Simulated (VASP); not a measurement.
# SiTe2 (I4/mmm) in VASP: single point with PBE

Aim: the single point of SiTe2 with PBE.

All numbers are computed with VASP 6.6.1; they aren't measurements. Logs are shortened: lines on timing, memory, paths and dates and some standing lists are left out, and cuts for length are marked.

## Step 1: The cell of the first run

Symmetry: I4/mmm, No. 139, tetragonal system. The conventional cell has a = 3.641 Å, b = 3.641 Å, c = 11.275 Å, α = 90.00°, β = 90.00°, γ = 90.00°. Around Si (site symmetry 4/mmm) lie 8 Te at 3.04 Å. Around Te (site symmetry 4mm) lie 4 Si at 3.04 Å and 1 Te at 3.25 Å.

The cell was built by a generator and needn't be a form met in nature.

## Step 2: Single point, PBE (species swapped into the HoAu2 type (I4/mmm, No. 139))

File INCAR:

```
SYSTEM = SiTe2
ALGO = Normal
EDIFF = 1E-7
ENCUT = 520
GGA = PE
ISIF = 2
ISMEAR = 0
LASPH = .True.
LCHARG = .True.
LELF = .True.
LREAL = .False.
LVHAR = .True.
LWAVE = .False.
NBANDS = 15
NELM = 100
PREC = Accurate
SIGMA = 0.1
```

File KPOINTS:

```
k-points
0
Gamma
  16 16 16
  0 0 0
```

File POSCAR:

```
SiTe2
1.0
   -1.8205444097      1.8205444097      5.6373404160
    1.8205444097     -1.8205444097      5.6373404160
    1.8205444097      1.8205444097     -5.6373404160
Si Te
1 2
Direct
    0.0000000000      0.0000000000      0.0000000000
    0.6440399866      0.6440399866      0.0000000000
    0.3559600134      0.3559600134      0.0000000000
```

Potentials or basis: VASP PAW PBE potentials, release 64 (Si, Te).

Run with:

```bash
cat potpaw_PBE.64/Si/POTCAR potpaw_PBE.64/Te/POTCAR > POTCAR
mpirun -np 1 vasp_std > vasp.out
```

OUTCAR:

```text
SYSTEM = SiTe2
   EDIFF = 1E-7
   ENCUT = 520
   GGA = PE
   ISIF = 2
   ISMEAR = 0
   LASPH = .True.
   LREAL = .False.
   NELM = 100
   PREC = Accurate

 ion  position               nearest neighbor table
   1  0.000  0.000  0.000-   2 3.04   2 3.04   2 3.04   3 3.04   2 3.04   3 3.04   3 3.04   3 3.04

   2  0.644  0.644  0.000-   1 3.04   1 3.04   1 3.04   1 3.04   3 3.25   3 3.51   3 3.51   3 3.51
                             3 3.51
   3  0.356  0.356  0.000-   1 3.04   1 3.04   1 3.04   1 3.04   2 3.25   2 3.51   2 3.51   2 3.51
                             2 3.51

  LATTYP: Found a body centered tetragonal cell.
 ALAT       =     3.6410888194
 C/A-ratio  =     3.0965135407

  Lattice vectors:

 A1 = (  -1.8205444097,   1.8205444097,   5.6373404160)
 A2 = (   1.8205444097,  -1.8205444097,   5.6373404160)
 A3 = (   1.8205444097,   1.8205444097,  -5.6373404160)

Analysis of symmetry for initial positions (statically):
=====================================================================
 Subroutine PRICEL returns:
 Original cell was already a primitive cell.

 Routine SETGRP: Setting up the symmetry group for a
 body centered tetragonal supercell.

 Subroutine GETGRP returns: Found 16 space group operations
 (whereof 16 operations were pure point group operations)
 out of a pool of 16 trial point group operations.

The static configuration has the point symmetry D_4h.

Analysis of symmetry for dynamics (positions and initial velocities):
=====================================================================
 Subroutine PRICEL returns:
 Original cell was already a primitive cell.

 Routine SETGRP: Setting up the symmetry group for a
 body centered tetragonal supercell.

 Subroutine GETGRP returns: Found 16 space group operations
 (whereof 16 operations were pure point group operations)
 out of a pool of 16 trial point group operations.

The dynamic configuration has the point symmetry D_4h.

 Subroutine INISYM returns: Found 16 space group operations
 (whereof 16 operations are pure point group operations),
 and found     1 'primitive' translations

----------------------------------------------------------------------------------------

                                     Primitive cell

  volume of cell :      74.7372

  direct lattice vectors                    reciprocal lattice vectors
[... 94 lines left out ...]
   NFREE  =      0    steps in history (QN), initial steepest desc. (CG)
   ISIF   =      2    stress and relaxation
   ISYM   =      2    0-nonsym 1-usesym 2-fastsym
   POTIM  = 0.5000    time-step for ionic-motion
   TEBEG  =    0.0;   TEEND  =   0.0 temperature during run
   PSTRESS=    0.0 pullay stress
   NELECT =      16.0000    total number of electrons
   NUPDOWN=      -1.0000    fix difference up-down
   EMIN   =  10.00;   EMAX   =-10.00  energy-range for DOS
   EFERMI =   0.00;   METHOD = LEGACY
   ISMEAR =     0;   SIGMA  =   0.10  broadening in eV -4-tet -1-fermi 0-gaus
   EFERMI_NEDOS =   21; number of points for ismear=-14 and -15
   IALGO  =     38    algorithm
   IMIX   =      4    mixing-type and parameters
     AMIX     =   0.40;   BMIX     =  1.00
     AMIX_MAG =   1.60;   BMIX_MAG =  1.00
  volume/ion in A,a.u.               =      24.91       168.12
  Fermi-wavevector in a.u.,A,eV,Ry     =   0.979345  1.850694 13.049585  0.959117
  Thomas-Fermi vector in A             =   2.110191
   LORBIT       =      0    0 simple, 1 ext, 2 COOP (PROOUT), +10 PAW based schemes
   GGA     = PE    functional components
   LHFCALC =     F    Hartree Fock is set to
   AEXX    =    0.0000 exact exchange contribution
   IVDW    =     0    specifies the selected vdW correction
   LEPSILON=     F    determine dielectric tensor
   LRPA    =     F    only Hartree local field effects (RPA)
 non-spin polarized calculation
 Gauss-broadening in eV      SIGMA  =   0.10
  energy-cutoff  :      520.00
  volume of cell :       74.74
 maximum number of plane-waves:      2041
 NGX is ok and might be reduce to    48
   NGX = 23   NGY = 23   NGZ = 23

 number of electron      16.0000000 magnetization

 Free energy of the ion-electron system (eV)
  ---------------------------------------------------
  ext. energy  EPLUGINS =         0.00000000
  ---------------------------------------------------
  free energy    TOTEN  =       -10.41347268 eV

  energy without entropy =      -10.40469695  energy(sigma->0) =      -10.40908482

 E-fermi :   7.8950     XC(G=0): -10.1348

 val. band max:        7.8948750079   @ k =  -0.0625  -0.1250   0.0625
 cond. band min:       7.8956787500   @ k =   0.2500   0.2500   0.2500
 fundamental gap:      0.0008037421
 Fermi energy:         7.8949879450

 k-point     1 :       0.0000    0.0000    0.0000
  band No.  band energies     occupation
      1      -5.9211      2.00000
      2      -2.9095      2.00000
      3       0.3218      2.00000
      4       5.6404      2.00000
      5       6.3614      2.00000
      6       6.3614      2.00000
      7       7.0096      2.00000
      8       7.0096      2.00000
      9       7.0834      2.00000
     10      11.2799      0.00000
     11      12.2136      0.00000
     12      12.6730      0.00000
     13      12.8958      0.00000
     14      12.8958      0.00000
[... 401 lines left out ...]
      2      -2.8677      2.00000
      3       0.3872      2.00000
      4       4.7801      2.00000
      5       6.0154      2.00000
      6       6.0821      2.00000
      7       6.7489      2.00000
      8       7.3563      2.00000
      9       8.1683      0.00011
     10      11.7042      0.00000
     11      12.0887      0.00000
     12      12.3171      0.00000
     13      12.8415      0.00000
     14      13.0842      0.00000
     15      15.9112      0.00000

 [... further k-points ...]
[... 5 lines left out ...]
  --------------------------------------------------------------------------------------
  -------------------------------------------------------------------------------------
  Total       -0.0302349     -0.0302349     -0.0387268      0.0000000      0.0000000      0.0000000
  in kB       -0.6481604     -0.6481604     -0.8302043      0.0000000      0.0000000      0.0000000
  external PRESSURE =      -0.7088417 kB  Pullay stress =       0.0000000 kB

 VOLUME and BASIS-vectors are now :
 -----------------------------------------------------------------------------
  energy-cutoff  :      520.00
  volume of cell :       74.74
      direct lattice vectors                 reciprocal lattice vectors
    -1.820544410  1.820544410  5.637340416     0.000000000  0.274643122  0.088694307
     1.820544410 -1.820544410  5.637340416     0.274643122  0.000000000  0.088694307
     1.820544410  1.820544410 -5.637340416     0.274643122  0.274643122  0.000000000

 POSITION                                       TOTAL-FORCE (eV/Angst)
 -----------------------------------------------------------------------------------
      0.00000      0.00000      0.00000        -0.000000     -0.000000      0.000000
      0.00000      0.00000      7.26135         0.000000      0.000000     -0.000502
      0.00000      0.00000      4.01334        -0.000000     -0.000000      0.000502
 -----------------------------------------------------------------------------------
    total drift:                               -0.000000     -0.000000      0.000000

  FREE ENERGIE OF THE ION-ELECTRON SYSTEM (eV)
  ---------------------------------------------------
  free  energy   TOTEN  =       -10.4134726784 eV

  energy  without entropy=      -10.4046969532  energy(sigma->0) =      -10.40908482
```

OSZICAR:

```text
N       E                     dE             d eps       ncg     rms          rms(c)
DAV:   1     0.490105504689E+02    0.49011E+02   -0.58081E+03 10470   0.852E+02
DAV:   2    -0.750085189098E+01   -0.56511E+02   -0.52490E+02 13869   0.128E+02
DAV:   3    -0.104020716110E+02   -0.29012E+01   -0.28709E+01 13249   0.298E+01
DAV:   4    -0.104395120475E+02   -0.37440E-01   -0.37429E-01 13445   0.407E+00
DAV:   5    -0.104403287289E+02   -0.81668E-03   -0.81667E-03 13865   0.601E-01    0.963E+00
DAV:   6    -0.104152548030E+02    0.25074E-01   -0.40633E-02 13032   0.122E+00    0.575E+00
DAV:   7    -0.104133073932E+02    0.19474E-02   -0.23191E-02 13165   0.808E-01    0.853E-01
DAV:   8    -0.104135372830E+02   -0.22989E-03   -0.11342E-03 13410   0.200E-01    0.266E-01
DAV:   9    -0.104134772294E+02    0.60054E-04   -0.20687E-04 13298   0.788E-02    0.584E-02
DAV:  10    -0.104134736713E+02    0.35581E-05   -0.11805E-05 13410   0.213E-02    0.890E-03
DAV:  11    -0.104134727224E+02    0.94886E-06   -0.15654E-06 13844   0.714E-03    0.463E-03
DAV:  12    -0.104134726784E+02    0.44074E-07   -0.18368E-07 12171   0.224E-03
   1 F= -.10413473E+02 E0= -.10409085E+02  d E =-.877573E-02
```

Run time: 4.9 min. Hardware: 1 thread of Intel Xeon 6975P-C (Granite Rapids), shared host; peak memory 0.59 GiB.

Results:

```
Free energy            : -10.4135 eV
Pressure               : -0.1 GPa
Band gap on the k mesh : none (metal or under the smearing width)
```

Levels at points of the mesh, in eV from the Fermi level:
```csv
k point,band 6,band 7,band 8,band 9,band 10,band 11
"(0.00, 0.00, 0.00)",-1.53,-0.89,-0.89,-0.81,3.38,4.32
"(0.50, 0.00, 0.00)",-2.16,-0.23,0.77,1.14,1.62,2.16
"(0.50, 0.50, 0.00)",-4.41,-3.03,-2.33,-1.33,0.24,1.19
"(0.50, 0.50, 0.50)",-2.32,-0.09,0.87,0.87,2.02,2.85
```

The run has no spin-orbit coupling, so splittings on Te are missing.
